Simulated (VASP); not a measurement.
# Mg24H47 (a cell with a defect) in VASP: notebook, part 2 of 2

VASP 6.6.1. Earlier steps stand in the parts before.

### Step 3. Single point, HSE06, collinear spin

File POSCAR:

```
Mg24H47
1.0
    8.9543703100      0.0000000000      0.0000000000
    0.0000000000      8.9543703100      0.0000000000
    0.0000000000      0.0000000000      9.0232221000
Mg H
24 47
Direct
    0.2477407870      0.2503840742      0.1663096124
    0.0059105959     -0.0072079310      0.0000586868
    0.2483268050      0.2531299538      0.5000568536
   -0.0052773672      0.0060505010      0.3309580694
    0.2477431105      0.2503928039      0.8338064620
   -0.0052716161      0.0060484089      0.6691550974
    0.2542813682      0.7463317148      0.1689440521
   -0.0004758133      0.5015906654      0.0000554911
    0.2241999605      0.7698102646      0.5000622030
   -0.0027663736      0.5000036025      0.3337081380
    0.2542744299      0.7463297914      0.8311805634
   -0.0027741359      0.5000042412      0.6664031381
    0.7549136922      0.2453518342      0.1639486244
    0.4987346632      0.0010080573      0.0000576081
    0.7506160191      0.2489908540      0.5000551444
    0.4991568796      0.0021232422      0.3338934033
    0.7549145545      0.2453440004      0.8361622117
    0.4991508598      0.0021237037      0.6662238378
    0.7482017477      0.7512554208      0.1662130526
    0.4960499504      0.5014600315      0.0000548848
    0.7495198942      0.7542716785      0.5000543304
    0.5200105483      0.4788020150      0.3164897104
    0.7482070600      0.7512609314      0.8338937037
    0.5200260501      0.4788000747      0.6836283524
    0.3351052172      0.3589681183      0.0000596581
    0.4108952184      0.1092256411      0.1673056888
    0.1627167853      0.1395706727      0.0000544490
    0.0852300377      0.3917078389      0.1681148255
    0.3372585761      0.3675244030      0.3344699770
    0.4169731748      0.1192140609      0.5000595978
    0.1624335694      0.1435148178      0.3345086812
    0.0805378465      0.3888185685      0.5000565260
    0.3372587917      0.3675433359      0.6656408798
    0.4109038721      0.1092404361      0.8328140203
    0.1624373653      0.1435152357      0.6656116732
    0.0852342514      0.3917141516      0.8319944026
    0.3387212864      0.8552639362      0.0000601203
    0.4169381335      0.6042687425      0.1716744571
    0.1672849546      0.6383348007      0.0000610756
    0.0896664608      0.8877167840      0.1721596717
    0.3386023844      0.8558881097      0.3406094722
    0.1696986223      0.6347299989      0.3415819895
    0.0712754920      0.9009005140      0.5000553974
    0.3385691292      0.8559117060      0.6595278455
    0.4169318985      0.6042664889      0.8284320617
    0.1696914688      0.6347305054      0.6585360984
    0.0896581412      0.8877101328      0.8279583885
    0.8378280313      0.3598851827      0.0000512472
    0.9170938289      0.1093812115      0.1638796010
    0.6666003941      0.1355932416      0.0000569586
    0.5890478326      0.3790226299      0.1526012701
    0.8270871544      0.3648767993      0.3333315908
    0.9108586486      0.1113479830      0.5000574968
    0.6612687534      0.1449544735      0.3333924013
    0.5824238901      0.3995664879      0.5000566521
    0.8270897913      0.3648691289      0.6667836413
    0.9170836128      0.1093653946      0.8362331129
    0.6612550820      0.1449650684      0.6667165342
    0.5890491017      0.3790201297      0.8475143722
    0.8390338393      0.8576503134      0.0000559816
    0.9120531252      0.6105426377      0.1676744174
    0.6600301980      0.6418091563      0.0000496381
    0.5847874869      0.8912382798      0.1677773766
    0.8332476254      0.8616494922      0.3322533930
    0.9146136018      0.6160039019      0.5000516079
    0.6554059161      0.6413817260      0.3364647363
    0.5841090588      0.8916762576      0.5000609357
    0.8332581564      0.8616431637      0.6678490536
    0.9120559598      0.6105458268      0.8324374451
    0.6554331763      0.6413651306      0.6636478885
    0.5847901490      0.8912388244      0.8323396524
```

File INCAR.step1:

```
SYSTEM = Mg24H47
PREC     = Accurate       ! precision mode
ENCUT    = 520            ! plane-wave cutoff, eV
EDIFF    = 1E-5           ! SCF threshold, eV
ISMEAR   = -1             ! smearing method
SIGMA    = 0.01           ! smearing width, eV
LREAL    = Auto         
LASPH    = .True.         ! aspherical terms in the spheres
NELM     = 150            ! most SCF steps
ALGO     = Normal         ! electronic algorithm
ISIF     = 2              ! what is computed and relaxed
LWAVE    = .True.         ! write WAVECAR
ISPIN    = 2              ! spin polarisation
MAGMOM   = 0 0 0 0 0 0 0 0 0.01 0 0 0 0 0 0 0 0 0 0 0 0 0.01 0 0.01 0 0 0 0 0 0.01 0 0 0 0 0 0 0 0 0 0 0 0 0 0 0 0 0 0 0 0 0 0 0 0 0.01 0 0 0 0 0 0 0 0 0 0.01 0.01 0 0 0 0.01 0 ! initial moments
LORBIT   = 11             ! projections on sites
NUPDOWN  = 1.0            ! fixed moment
GGA      = PE             ! functional
NBANDS   = 92             ! bands
LUSENCCL = .False.
```

File INCAR.step2:

```
SYSTEM = Mg24H47
PREC     = Accurate       ! precision mode
ENCUT    = 520            ! plane-wave cutoff, eV
EDIFF    = 1E-7           ! SCF threshold, eV
ISMEAR   = -1             ! smearing method
SIGMA    = 0.01           ! smearing width, eV
LREAL    = Auto         
LASPH    = .True.         ! aspherical terms in the spheres
NELM     = 150            ! most SCF steps
ALGO     = Normal         ! electronic algorithm
ISIF     = 2              ! what is computed and relaxed
LWAVE    = .False.        ! write WAVECAR
LCHARG   = .True.         ! write CHGCAR
ISPIN    = 2              ! spin polarisation
MAGMOM   = 0 0 0 0 0 0 0 0 0.01 0 0 0 0 0 0 0 0 0 0 0 0 0.01 0 0.01 0 0 0 0 0 0.01 0 0 0 0 0 0 0 0 0 0 0 0 0 0 0 0 0 0 0 0 0 0 0 0 0.01 0 0 0 0 0 0 0 0 0 0.01 0.01 0 0 0 0.01 0 ! initial moments
LORBIT   = 11             ! projections on sites
NUPDOWN  = 1.0            ! fixed moment
GGA      = PE             ! functional
LHFCALC  = .True.         ! exact exchange
HFSCREEN = 0.2079         ! screening, 1/A
PRECFOCK = Fast         
LELF     = .True.         ! ELF
LVHAR    = .True.       
ISTART   = 1            
NBANDS   = 92             ! bands
LUSENCCL = .False.
```

File KPOINTS:

```
Automatic mesh
0
Gamma
  1 1 1
  0 0 0
```

Potentials or basis: VASP PAW PBE potentials, release 64 (Mg, H).

The run is started by

```sh
cat potpaw_PBE.64/Mg/POTCAR potpaw_PBE.64/H/POTCAR > POTCAR
cp INCAR.step1 INCAR
mpirun -np 1 vasp_gam > vasp.out
cp INCAR.step2 INCAR
mpirun -np 1 vasp_gam > vasp.out
```

OUTCAR:

```text
SYSTEM = Mg24H47
   PREC = Accurate
   ENCUT = 520
   EDIFF = 1E-7
   ISMEAR = -1
   LREAL = Auto
   LASPH = .True.
   NELM = 150
   ISIF = 2
   ISPIN = 2
   LORBIT = 11
   NUPDOWN = 1.0
   GGA = PE
   LHFCALC = .True.
   HFSCREEN = 0.2079
   PRECFOCK = Fast
   ISTART = 1

 ion  position               nearest neighbor table
   1  0.248  0.250  0.166-  28 1.93  26 1.93  31 1.95  25 1.95  27 1.95  29 2.01   5 3.00   3 3.01
                            22 3.46   4 3.48  20 3.50   8 3.50   2 3.50  14 3.51  16 3.51  10 3.51
   2  0.006  0.993  0.000-  60 1.92  27 1.92  47 1.96  40 1.96  57 1.98  49 1.98   4 2.99   6 2.99
                            11 3.48   7 3.48  23 3.50  19 3.50   1 3.50   5 3.50  17 3.51  13 3.51
   3  0.248  0.253  0.500-  30 1.93  32 1.93  31 1.95  35 1.95  29 1.98  33 1.98   1 3.01   5 3.01
                            10 3.49  12 3.49  18 3.51  16 3.51   6 3.52   4 3.52  22 3.57  24 3.57
   4  0.995  0.006  0.331-  49 1.90  43 1.92  64 1.94  31 1.94  53 1.94  40 1.97   2 2.99   6 3.05
                             9 3.32  13 3.39  15 3.44   1 3.48  21 3.50  19 3.51   3 3.52   7 3.60
   5  0.248  0.250  0.834-  36 1.93  34 1.93  35 1.95  25 1.95  27 1.95  33 2.01   1 3.00   3 3.01
                            24 3.46   6 3.48  20 3.50   8 3.50   2 3.50  14 3.51  18 3.51  12 3.51
   6  0.995  0.006  0.669-  57 1.90  43 1.92  68 1.94  35 1.94  53 1.94  47 1.97   2 2.99   4 3.05
                             9 3.32  17 3.39  15 3.44   5 3.48  21 3.50  23 3.51   3 3.52  11 3.60
   7  0.254  0.746  0.169-  38 1.93  40 1.94  37 1.96  39 1.97  41 1.98  42 2.00   9 3.01  11 3.05
                            20 3.44   2 3.48  16 3.50  14 3.51   8 3.51  10 3.52   4 3.60  22 3.63
   8  1.000  0.502  0.000-  48 1.93  39 1.94  69 1.96  61 1.96  36 1.96  28 1.96  12 3.01  10 3.01
                            13 3.50  17 3.50   5 3.50   1 3.50  19 3.51  23 3.51  11 3.51   7 3.51
   9  0.224  0.770  0.500-  43 1.80  41 1.93  44 1.93  46 1.94  42 1.94  11 3.01   7 3.01   6 3.32
                             4 3.32  12 3.50  10 3.50  18 3.55  16 3.55
  10  0.997  0.500  0.334-  52 1.95  28 1.95  32 1.95  61 1.95  42 1.96  65 1.97  12 3.00   8 3.01
                            15 3.49   3 3.49   9 3.50  13 3.50   1 3.51  19 3.51  21 3.52   7 3.52
  11  0.254  0.746  0.831-  45 1.93  47 1.94  37 1.96  39 1.97  44 1.98  46 2.00   9 3.01   7 3.05
                            20 3.44   2 3.48  18 3.50  14 3.51   8 3.51  12 3.52   6 3.60  24 3.63
[... 528 lines left out ...]
     59       5.1501      0.00000
 [bands above 59 left out]

------------------------ aborting loop because EDIFF is reached ----------------------------------------

  FORCE on cell =-STRESS in cart. coord.  units (eV):
  Direction    XX          YY          ZZ          XY          YZ          ZX
  --------------------------------------------------------------------------------------
  -------------------------------------------------------------------------------------
  Total        2.9545795     -1.4242031     -2.1845821     -1.2530070     -0.0001685     -0.0009987
  in kB        6.5429637     -3.1539205     -4.8377922     -2.7748041     -0.0003732     -0.0022117
  external PRESSURE =      -0.4829164 kB  Pullay stress =       0.0000000 kB

 VOLUME and BASIS-vectors are now :
 -----------------------------------------------------------------------------
  energy-cutoff  :      520.00
  volume of cell :      723.49
      direct lattice vectors                 reciprocal lattice vectors
     8.954370310  0.000000000  0.000000000     0.111677311  0.000000000  0.000000000
     0.000000000  8.954370310  0.000000000     0.000000000  0.111677311  0.000000000
     0.000000000  0.000000000  9.023222100     0.000000000  0.000000000  0.110825156

 POSITION                                       TOTAL-FORCE (eV/Angst)
 -----------------------------------------------------------------------------------
      2.21836      2.24203      1.50065         0.104299      0.115113      0.148368
      0.05293      8.88983      0.00053         0.028771     -0.002425     -0.000248
      2.22361      2.26662      4.51212         0.224792      0.322125      0.000216
      8.90711      0.05418      2.98631         0.059873     -0.073136      0.046692
      2.21838      2.24211      7.52362         0.104257      0.115082     -0.148723
      8.90717      0.05416      6.03794         0.059818     -0.073130     -0.046324
[... 63 lines left out ...]
      5.86899      5.74302      5.98824         0.302349      0.210157      0.207425
      5.23643      7.98048      7.51039         0.031966      0.102551      0.043504
 -----------------------------------------------------------------------------------
    total drift:                                0.002165     -0.006746     -0.001124

  FREE ENERGIE OF THE ION-ELECTRON SYSTEM (eV)
  ---------------------------------------------------
  free  energy   TOTEN  =      -233.1626771462 eV

  energy  without entropy=     -233.1626771462  energy(sigma->0) =     -233.16267715

 total charge

# of ion       s       p       d       tot
------------------------------------------
    1        0.146   0.153   0.040   0.339
    2        0.145   0.152   0.040   0.336
    3        0.144   0.151   0.040   0.336
    4        0.147   0.156   0.042   0.345
    5        0.146   0.153   0.040   0.339
    6        0.147   0.156   0.042   0.345
[... 63 lines left out ...]
   70        0.570   0.002   0.000   0.572
   71        0.576   0.002   0.000   0.578
--------------------------------------------------
tot         30.616   3.770   0.970  35.355

 magnetization (x)

# of ion       s       p       d       tot
------------------------------------------
    1        0.002   0.002   0.000   0.004
    2        0.000   0.002   0.000   0.002
    3       -0.000   0.000   0.001   0.001
    4        0.002   0.000   0.000   0.002
    5        0.002   0.002   0.000   0.004
    6        0.002   0.000   0.000   0.002
[... 63 lines left out ...]
   70        0.001   0.001   0.000   0.002
   71       -0.000   0.000   0.000  -0.000
--------------------------------------------------
tot          0.074   0.064   0.014   0.152
```

Wall time 8.8 min (1 × NVIDIA H100 80GB with 1 thread of AMD EPYC 7R13 (Zen 3), shared host); peak memory 1.6 GiB.

Results:

```yaml
Free_energy: -233.1627 eV
Pressure: 0.0 GPa
Largest_force: 1.258 eV/Å
Net_moment: 1.00 μB per cell
Site_moments: Mg +0.00, +0.01, +0.02 (each value once); H +0.00, -0.00 (each value once) μB
Valence_electrons_inside_the_program's_atomic_spheres: Mg 0.34, 0.33, 0.35 (each value once); H 0.58, 0.57, 0.60, 0.59 (each value once)
```

Forces in eV/Å, atoms in the order of the input:
```
Mg   0.104  0.115  0.148
Mg   0.029 -0.002  0.000
Mg   0.225  0.322  0.000
Mg   0.060 -0.073  0.047
Mg   0.104  0.115 -0.149
Mg   0.060 -0.073 -0.046
Mg   0.089 -0.132  0.233
Mg   0.032  0.034  0.000
Mg   0.814 -0.823  0.000
Mg   0.142  0.146  0.048
Mg   0.089 -0.132 -0.233
Mg   0.143  0.146 -0.047
Mg  -0.032  0.024  0.002
Mg  -0.032 -0.053  0.000
Mg  -0.249  0.196  0.000
Mg  -0.083 -0.108  0.078
Mg  -0.032  0.024 -0.002
Mg  -0.083 -0.108 -0.078
Mg  -0.074 -0.111  0.144
Mg  -0.113  0.108  0.000
Mg  -0.307 -0.222  0.000
Mg  -0.568  0.556  0.975
Mg  -0.074 -0.111 -0.144
Mg  -0.569  0.556 -0.975
H   -0.022 -0.128  0.000
H   -0.001 -0.070 -0.019
H   -0.029  0.062  0.000
H   -0.034  0.040 -0.047
H   -0.107 -0.400 -0.193
H   -0.053 -0.240  0.000
H   -0.110 -0.027 -0.001
H   -0.048  0.029  0.000
H   -0.107 -0.400  0.193
H   -0.001 -0.070  0.019
H   -0.110 -0.027  0.001
H   -0.034  0.040  0.047
H   -0.004  0.005  0.000
H    0.006 -0.087 -0.217
H   -0.106  0.071  0.000
H   -0.056  0.151 -0.074
H   -0.077  0.114 -0.206
H   -0.242  0.198 -0.229
H    0.000  0.090  0.000
H   -0.076  0.114  0.206
H    0.006 -0.087  0.218
H   -0.242  0.198  0.229
H   -0.056  0.151  0.074
H    0.014 -0.170  0.000
H   -0.035 -0.073 -0.038
H    0.032  0.084  0.000
H    0.056  0.084 -0.028
H    0.118 -0.110 -0.097
H   -0.073  0.033  0.000
H    0.040  0.009 -0.106
H    0.470 -0.493  0.000
H    0.118 -0.110  0.096
H   -0.035 -0.073  0.038
H    0.040  0.009  0.106
H    0.056  0.084  0.028
H   -0.001 -0.030  0.000
H   -0.009 -0.072 -0.023
H    0.093  0.060  0.000
H    0.032  0.103 -0.044
H    0.087  0.026 -0.013
H   -0.003 -0.166  0.000
H    0.303  0.210 -0.207
H    0.106  0.213  0.000
H    0.087  0.026  0.013
H   -0.008 -0.072  0.023
H    0.302  0.210  0.207
H    0.032  0.103  0.044
```

Stress tensor (GPa, compression positive):
```
 0.65 -0.28  0.00
-0.28 -0.32  0.00
 0.00  0.00 -0.48
```

Caveat: the k points lie up to 0.70 Å⁻¹ apart; the PAW data sets were made with another functional, which shifts forces and pressure a little; the total moment is fixed, so each spin has its own Fermi level and the state may be an excited one.
